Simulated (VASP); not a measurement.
# SnO₂: convergence, transport in the constant relaxation-time approximation

SnO₂, P4_2/mnm (no. 136), 6 atoms in the cell. LDA, Boltzmann transport, constant relaxation time; PAW potentials Sn_d, O (LDA set). VASP 6.6.1.

Wanted: electron mobility at 300 K within 4 %; hole mobility at 300 K within 4 %; Seebeck coefficient under electron doping at 300 K within 3 %; Seebeck coefficient under hole doping at 300 K within 3 %.

POSCAR:
```
SnO2
1.0
    4.7380000000      0.0000000000      0.0000000000
    0.0000000000      4.7380000000      0.0000000000
    0.0000000000      0.0000000000      3.1865000000
Sn O
2 4
Direct
    0.5000000000      0.5000000000      0.5000000000
    0.0000000000      0.0000000000      0.0000000000
    0.8071000000      0.1929000000      0.5000000000
    0.6929000000      0.6929000000      0.0000000000
    0.1929000000      0.8071000000      0.5000000000
    0.3071000000      0.3071000000      0.0000000000
```

The series start from Dense mesh (KPOINTS_ELPH): 14x14x20; TRANSPORT_NEDOS and ELPH_FERMI_NEDOS together: 2001; Mesh of the SCF: 4x4x6; Cutoff ENCUT (eV): 520; ELPH_NBANDS: 8 empty; ELPH_ISMEAR: -24; PREC: Accurate; KPAR: 4. Each series keeps the choices made before it, and each single choice may use up half of a tolerance.

## Dense mesh (KPOINTS_ELPH)

| Dense mesh (KPOINTS_ELPH) | Electron mobility at 300 K (cm^2/(V s)) | Hole mobility at 300 K (cm^2/(V s)) | Seebeck coefficient under electron doping at 300 K (uV/K) | Seebeck coefficient under hole doping at 300 K (uV/K) | SCF iterations | Time (s) |
|---|---|---|---|---|---|---|
| 6x6x8 | 72.68 | 19.2 | -460.8 | 897.5 | 15 | 32 |
| 8x8x11 | 93.82 | 20.23 | -505.6 | 912 | 15 | 42 |
| 11x11x16 | 116.5 | 18.13 | -567.3 | 912.4 | 15 | 55 |
| 14x14x20 | 130 | 16.33 | -611 | 916.1 | 15 | 150 |
| 18x18x27 | 134.5 | 15.05 | -644.3 | 921.3 | 15 | 201 |
| 25x25x36 (reference) | 121.2 | 14.04 | -655.7 | 926.4 | 15 | 511 |

Chosen: 25x25x36; the next looser run is off by more than half of the tolerance, so convergence isn't shown beyond this value.

## TRANSPORT_NEDOS and ELPH_FERMI_NEDOS together

| TRANSPORT_NEDOS and ELPH_FERMI_NEDOS together | Electron mobility at 300 K (cm^2/(V s)) | Hole mobility at 300 K (cm^2/(V s)) | Seebeck coefficient under electron doping at 300 K (uV/K) | Seebeck coefficient under hole doping at 300 K (uV/K) | SCF iterations | Time (s) |
|---|---|---|---|---|---|---|
| 51 | 130.8 | 22.27 | -606.9 | 647.5 | 15 | 388 |
| 101 | 122.2 | 15.7 | -635.5 | 764.5 | 15 | 347 |
| 201 | 121.8 | 14.99 | -648 | 851.7 | 15 | 634 |
| 501 | 121.4 | 14.1 | -654.3 | 908.2 | 15 | 436 |
| 1001 | 121.2 | 14.1 | -655.3 | 922 | 15 | 485 |
| 2001 | 121.2 | 14.04 | -655.7 | 926.4 | 15 | 511 |
| 5001 (reference) | 121.2 | 14.03 | -655.8 | 928.3 | 15 | 654 |

Chosen: 1001, the loosest value from which every tighter one stays within half of the tolerance.

## Mesh of the SCF

| Mesh of the SCF | Electron mobility at 300 K (cm^2/(V s)) | Hole mobility at 300 K (cm^2/(V s)) | Seebeck coefficient under electron doping at 300 K (uV/K) | Seebeck coefficient under hole doping at 300 K (uV/K) | SCF iterations | Time (s) |
|---|---|---|---|---|---|---|
| 2x2x3 | 122.1 | 14.15 | -654.5 | 921.7 | 15 | 630 |
| 3x3x4 | 121.4 | 14.11 | -655.2 | 922 | 15 | 515 |
| 4x4x6 | 121.2 | 14.1 | -655.3 | 922 | 15 | 485 |
| 6x6x8 | 121.2 | 14.1 | -655.4 | 922 | 15 | 595 |
| 8x8x11 (reference) | 121.2 | 14.1 | -655.4 | 922 | 15 | 552 |

Chosen: 2x2x3.

Taking the looser value saves no time here.

## All choices together

| Input | Electron mobility at 300 K (cm^2/(V s)) | Hole mobility at 300 K (cm^2/(V s)) | Seebeck coefficient under electron doping at 300 K (uV/K) | Seebeck coefficient under hole doping at 300 K (uV/K) | Time (s) |
|---|---|---|---|---|---|
| defaults, no KPOINTS_ELPH (naive) | 28.58 | 6.56 | -599.1 | 599.1 | 7.5 |
| chosen settings | 122.1 | 14.15 | -654.5 | 921.7 | 630 |
| reference settings throughout | 121.2 | 14.02 | -655.8 | 928.3 | 752 |

The chosen settings stay within the tolerance of the reference run, but the reference itself isn't shown to be converged in: Dense mesh (KPOINTS_ELPH), Cutoff ENCUT (eV), ELPH_NBANDS, ELPH_ISMEAR.

## The input

INCAR:
```
SYSTEM = SnO2
PREC = Accurate
ENCUT = 520
EDIFF = 1E-8
LREAL = .False.
LASPH = .True.
LWAVE = .False.
LCHARG = .False.
ALGO = Normal
NELM = 100
ISMEAR = 0
SIGMA = 0.01
EFERMI = MIDGAP
GGA = CA
ELPH_MODE = TRANSPORT
ELPH_SCATTERING_APPROX = CRTA
TRANSPORT_RELAXATION_TIME = 1E-14
ELPH_ISMEAR = -24
ELPH_SELFEN_TEMPS = 300 500 700 900
ELPH_SELFEN_CARRIER_DEN = -1e19 -1e18 -1e16 1e16 1e18 1e19
TRANSPORT_NEDOS = 1001
ELPH_FERMI_NEDOS = 1001
KPAR = 4
ELPH_NBANDS = 34
```

KPOINTS:
```
Automatic mesh
0
Gamma
  2 2 3
  0 0 0
```

KPOINTS_ELPH:
```
Automatic mesh
0
Gamma
  25 25 36
  0 0 0
```

Commands:
```
cat potpaw_LDA.64/Sn_d/POTCAR potpaw_LDA.64/O/POTCAR > POTCAR
mpirun -np 4 vasp_std > vasp.out
```

Limits: Conductivity, mobility and heat conductivity scale with the typed relaxation time, here the same at all temperatures, so the change of scattering with temperature is missing; runs without spin-orbit coupling miss its shifts and splittings of the band edges, which are large with heavy elements; mobilities and Seebeck coefficients hold at 1e+16 electrons or 1e+16 holes per cm3, the lowest densities typed; the run on default settings misses them and stands at 9e+14 and 1e+17.

The chosen input took VASP 6.6.1 630 s on 4 cores (Intel Xeon Platinum 8488C (Sapphire Rapids)), a shared host.

## An input that fails: transport mesh far too coarse

It runs to its end, but against the unchanged starting input it is off by 79 % in the electron mobility at 300 K, 63 % in the hole mobility at 300 K, 34 % in the Seebeck coefficient under electron doping at 300 K, 14 % in the Seebeck coefficient under hole doping at 300 K.

Dense mesh (KPOINTS_ELPH): 14 × 14 × 20 becomes 3 × 3 × 3.

Changes against the starting input:
```
(KPOINTS_ELPH)
-  14 14 20
+  3 3 3
```
